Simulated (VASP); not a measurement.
# GaAsO4 (P3_121) in VASP: electric field gradients with r2SCAN

Aim: the electric field gradients of GaAsO4 with r2SCAN.

All numbers are computed with VASP 6.6.1; they aren't measurements. Logs are shortened: lines on timing, memory, paths and dates and some standing lists are left out, and cuts for length are marked.

## Step 1: The cell of the first run

Symmetry: P3_121, No. 152, trigonal system. Conventional cell: a = 4.994 Å, b = 4.994 Å, c = 11.382 Å, α = 90.00°, β = 90.00°, γ = 120.00°. Ga (site symmetry 2) has 4 O at 1.84 to 1.85 Å within 2.4 Å. As (site symmetry 2) has 4 O at 1.70 to 1.71 Å within 2.3 Å. O (site symmetry 1) has 1 As at 1.71 Å and 1 Ga at 1.84 Å within 2.3 Å. Within 2.3 Å of O (site symmetry 1) lie 1 As at 1.70 Å and 1 Ga at 1.85 Å.

## Step 2: Electric field gradients, r2SCAN

Input file POSCAR:

```
GaAsO4
1.0
    4.9942000000      0.0000000000      0.0000000000
   -2.4971000000      4.3251040716      0.0000000000
    0.0000000000      0.0000000000     11.3816000000
Ga As O
3 3 12
Direct
    0.4464973323      0.0000000000      0.3333333333
    0.0000000000      0.4464973323      0.6666666667
    0.5535026677      0.5535026677      0.0000000000
    0.4455641867      0.0000000000      0.8333333333
    0.0000000000      0.4455641867      0.1666666667
    0.5544358133      0.5544358133      0.5000000000
    0.3912572642      0.3224325384      0.3805194876
    0.6775674616      0.0688247258      0.7138528210
    0.9311752742      0.6087427358      0.0471861543
    0.3224325384      0.3912572642      0.6194805124
    0.0688247258      0.6775674616      0.2861471790
    0.6087427358      0.9311752742      0.9528138457
    0.3902322588      0.2994400684      0.8696901121
    0.7005599316      0.0907921904      0.2030234454
    0.9092078096      0.6097677412      0.5363567788
    0.2994400684      0.3902322588      0.1303098879
    0.0907921904      0.7005599316      0.7969765546
    0.6097677412      0.9092078096      0.4636432212
```

Input file INCAR.step1:

```
ALGO     = Normal         # electronic algorithm
EDIFF    = 1E-4           # SCF threshold, eV
ENCUT    = 520            # plane-wave cutoff, eV
GGA      = PE             # functional
ISMEAR   = -1             # smearing method
LASPH    = T              # aspherical terms in the spheres
LCHARG   = F              # write CHGCAR
LREAL    = Auto         
LWAVE    = T              # write WAVECAR
NBANDS   = 78             # bands
NELM     = 100            # most SCF steps
PREC     = Accurate       # precision mode
SIGMA    = 0.02           # smearing width, eV
```

Input file INCAR.step2:

```
ALGO     = Normal         # electronic algorithm
EDIFF    = 1E-8           # SCF threshold, eV
ENCUT    = 520            # plane-wave cutoff, eV
ISIF     = 2              # what is computed and relaxed
ISMEAR   = -1             # smearing method
ISTART   = 1            
LASPH    = T              # aspherical terms in the spheres
LCHARG   = F              # write CHGCAR
LEFG     = T            
LMIXTAU  = T            
LREAL    = Auto         
LWAVE    = F              # write WAVECAR
METAGGA  = R2SCAN         # meta-GGA
NBANDS   = 78             # bands
NELM     = 100            # most SCF steps
PREC     = Accurate       # precision mode
SIGMA    = 0.02           # smearing width, eV
```

Input file KPOINTS:

```
k-points
0
Gamma
  5 5 2
```

Potentials or basis: VASP PAW PBE potentials, release 64 (Ga_d, As, O).

On the command line:

```console
> cat potpaw_PBE.64/Ga_d/POTCAR potpaw_PBE.64/As/POTCAR potpaw_PBE.64/O/POTCAR > POTCAR
> cp INCAR.step1 INCAR
> mpirun -np 1 vasp_std > vasp.out
> cp INCAR.step2 INCAR
> mpirun -np 1 vasp_std > vasp.out
```

OUTCAR:

```text
EDIFF = 1E-8
   ENCUT = 520
   ISIF = 2
   ISMEAR = -1
   ISTART = 1
   LASPH = T
   LREAL = Auto
   METAGGA = R2SCAN
   NELM = 100
   PREC = Accurate

 ion  position               nearest neighbor table
   1  0.446  0.000  0.333-   7 1.84  11 1.84  14 1.85  18 1.85
   2  0.000  0.446  0.667-  10 1.84   8 1.84  15 1.85  17 1.85
   3  0.554  0.554  0.000-   9 1.84  12 1.84  16 1.85  13 1.85
   4  0.446  0.000  0.833-  17 1.70  13 1.70   8 1.71  12 1.71
   5  0.000  0.446  0.167-  14 1.70  16 1.70  11 1.71   9 1.71
   6  0.554  0.554  0.500-  15 1.70  18 1.70  10 1.71   7 1.71
   7  0.391  0.322  0.381-   6 1.71   1 1.84
   8  0.678  0.069  0.714-   4 1.71   2 1.84
   9  0.931  0.609  0.047-   5 1.71   3 1.84
  10  0.322  0.391  0.619-   6 1.71   2 1.84
  11  0.069  0.678  0.286-   5 1.71   1 1.84
  12  0.609  0.931  0.953-   4 1.71   3 1.84
  13  0.390  0.299  0.870-   4 1.70   3 1.85
  14  0.701  0.091  0.203-   5 1.70   1 1.85
  15  0.909  0.610  0.536-   6 1.70   2 1.85
  16  0.299  0.390  0.130-   5 1.70   3 1.85
  17  0.091  0.701  0.797-   4 1.70   2 1.85
  18  0.610  0.909  0.464-   6 1.70   1 1.85

  LATTYP: Found a hexagonal cell.
 ALAT       =     4.9942000000
 C/A-ratio  =     2.2789635978

  Lattice vectors:

 A1 = (   4.9942000000,   0.0000000000,   0.0000000000)
 A2 = (  -2.4971000000,   4.3251040716,   0.0000000000)
 A3 = (   0.0000000000,   0.0000000000,  11.3816000000)

Analysis of symmetry for initial positions (statically):
=====================================================================
 Subroutine PRICEL returns:
 Original cell was already a primitive cell.

 Routine SETGRP: Setting up the symmetry group for a
 hexagonal supercell.

 Subroutine GETGRP returns: Found  6 space group operations
 (whereof  2 operations were pure point group operations)
 out of a pool of 24 trial point group operations.

The static configuration has the point symmetry C_2 .
 The point group associated with its full space group is D_3 .

Analysis of symmetry for dynamics (positions and initial velocities):
[... 963 lines left out ...]
 [bands above 75 left out]

------------------------ aborting loop because EDIFF is reached ----------------------------------------

  FORCE on cell =-STRESS in cart. coord.  units (eV):
  Direction    XX          YY          ZZ          XY          YZ          ZX
  --------------------------------------------------------------------------------------
  -------------------------------------------------------------------------------------
  Total       -3.7002710     -3.7002710     -2.6792784     -0.0000000      0.0000000      0.0000000
  in kB      -24.1145026    -24.1145026    -17.4607390     -0.0000000      0.0000000      0.0000000
  external PRESSURE =     -21.8965814 kB  Pullay stress =       0.0000000 kB

 VOLUME and BASIS-vectors are now :
 -----------------------------------------------------------------------------
  energy-cutoff  :      520.00
  volume of cell :      245.85
      direct lattice vectors                 reciprocal lattice vectors
     4.994200000  0.000000000  0.000000000     0.200232269  0.115604155  0.000000000
    -2.497100000  4.325104072  0.000000000     0.000000000  0.231208309  0.000000000
     0.000000000  0.000000000 11.381600000     0.000000000  0.000000000  0.087861109

 POSITION                                       TOTAL-FORCE (eV/Angst)
 -----------------------------------------------------------------------------------
      2.22990      0.00000      3.79387        -0.027477      0.000000     -0.000000
     -1.11495      1.93115      7.58773         0.013739     -0.023796     -0.000000
      1.38215      2.39396      0.00000         0.013739      0.023796     -0.000000
      2.22524      0.00000      9.48467        -0.064272      0.000000     -0.000000
     -1.11262      1.92711      1.89693         0.032136     -0.055661     -0.000000
      1.38448      2.39799      5.69080         0.032136      0.055661     -0.000000
[... 10 lines left out ...]
     -1.29593      3.02999      9.07087         0.291368      0.129456     -0.083918
      0.77492      3.93242      5.27700        -0.033572     -0.317060     -0.083918
 -----------------------------------------------------------------------------------
    total drift:                                0.000275      0.000477      0.000001

  FREE ENERGIE OF THE ION-ELECTRON SYSTEM (eV)
  ---------------------------------------------------
  free  energy   TOTEN  =      -179.5429444380 eV

  energy  without entropy=     -179.5429444380  energy(sigma->0) =     -179.54294444

 Electric field gradients (V/A^2)
---------------------------------------------------------------------
 ion       V_xx      V_yy      V_zz      V_xy      V_xz      V_yz
---------------------------------------------------------------------
   1      12.843     0.082   -12.925    -0.002    -0.000    -9.385
   2       3.274     9.651   -12.925    -5.527     8.127     4.692
   3       3.275     9.652   -12.927     5.523    -8.127     4.692
   4       4.762    -1.225    -3.537     0.000     0.000    -7.506
   5       0.272     3.265    -3.537    -2.592     6.501     3.753
   6       0.272     3.265    -3.537     2.592    -6.501     3.753
[... 10 lines left out ...]
  17     -12.435    38.793   -26.358    91.786    16.067    77.919
  18     -53.503    79.860   -26.358   -68.071    59.446   -52.874
---------------------------------------------------------------------

 Electric field gradients after diagonalization (V/A^2)
 (convention: |V_zz| > |V_xx| > |V_yy|)
----------------------------------------------------------------------
 ion       V_xx      V_yy      V_zz     asymmetry (V_yy - V_xx)/ V_zz
----------------------------------------------------------------------
   1      12.843     4.996   -17.839       0.440
   2      12.843     4.996   -17.839       0.440
   3      12.841     4.999   -17.840       0.440
   4       5.214     4.762    -9.976       0.045
   5       5.214     4.762    -9.976       0.045
   6       5.214     4.762    -9.976       0.045
[... 10 lines left out ...]
  17    -104.116   -36.267   140.383       0.483
  18    -104.115   -36.265   140.380       0.483
----------------------------------------------------------------------

           NMR quadrupolar parameters

 Cq : quadrupolar parameter    Cq=e*Q*V_zz/h
 eta: asymmetry parameters     (V_yy - V_xx)/ V_zz
 Q  : nuclear electric quadrupole moment in mb (millibarn)
----------------------------------------------------------------------
 ion       Cq(MHz)       eta       Q (mb)
----------------------------------------------------------------------
   1      -0.043       0.440       1.000
   2      -0.043       0.440       1.000
   3      -0.043       0.440       1.000
   4      -0.024       0.045       1.000
   5      -0.024       0.045       1.000
   6      -0.024       0.045       1.000
[... 10 lines left out ...]
  17       0.339       0.483       1.000
  18       0.339       0.483       1.000
----------------------------------------------------------------------
```

Wall time 31 min (1 thread of AMD EPYC 7R43 (Zen 3), shared host); peak memory 0.41 GiB.

What came out:

```
Free energy                             : -179.5429 eV
Pressure                                : -2.2 GPa
Largest force                           : 0.364 eV/Å
Band gap on the k mesh                  : 3.84 eV (least direct gap 3.89 eV)
Largest electric field gradient by atom : Ga -17.8; As -10.0; O +139.4, +140.4 (each value once) V/Å²
```

Forces in eV/Å, atoms in the order of the input:
```
Ga  -0.027  0.000  0.000
Ga   0.014 -0.024  0.000
Ga   0.014  0.024  0.000
As  -0.064  0.000  0.000
As   0.032 -0.056  0.000
As   0.032  0.056  0.000
O    0.223  0.092  0.274
O   -0.191  0.147  0.274
O   -0.032 -0.239  0.274
O   -0.032  0.239 -0.274
O    0.223 -0.092 -0.274
O   -0.191 -0.147 -0.274
O    0.291 -0.129  0.084
O   -0.034  0.317  0.084
O   -0.258 -0.188  0.084
O   -0.258  0.188 -0.084
O    0.291  0.129 -0.084
O   -0.034 -0.317 -0.084
```

Electric field gradients, principal values (V/Å²):
| atom | least | middle | greatest (by size) |
| --- | --- | --- | --- |
| 1 Ga | 4.996 | 12.843 | -17.839 |
| 2 Ga | 4.996 | 12.843 | -17.839 |
| 3 Ga | 4.999 | 12.841 | -17.840 |
| 4 As | 4.762 | 5.214 | -9.976 |
| 5 As | 4.762 | 5.214 | -9.976 |
| 6 As | 4.762 | 5.214 | -9.976 |
| 7 O | -29.612 | -109.782 | 139.394 |
| 8 O | -29.612 | -109.783 | 139.394 |
| 9 O | -29.611 | -109.783 | 139.394 |
| 10 O | -29.612 | -109.782 | 139.394 |
| 11 O | -29.612 | -109.783 | 139.394 |
| 12 O | -29.611 | -109.783 | 139.394 |
| 13 O | -36.267 | -104.113 | 140.379 |
| 14 O | -36.267 | -104.116 | 140.383 |
| 15 O | -36.265 | -104.115 | 140.380 |
| 16 O | -36.267 | -104.113 | 140.379 |
| 17 O | -36.267 | -104.116 | 140.383 |
| 18 O | -36.265 | -104.115 | 140.380 |

Caveat: without QUAD_EFG the Cq values of the log hold for a quadrupole moment of 1 mb, not for the nuclei; the PAW data sets were made with another functional, which shifts forces and pressure a little.
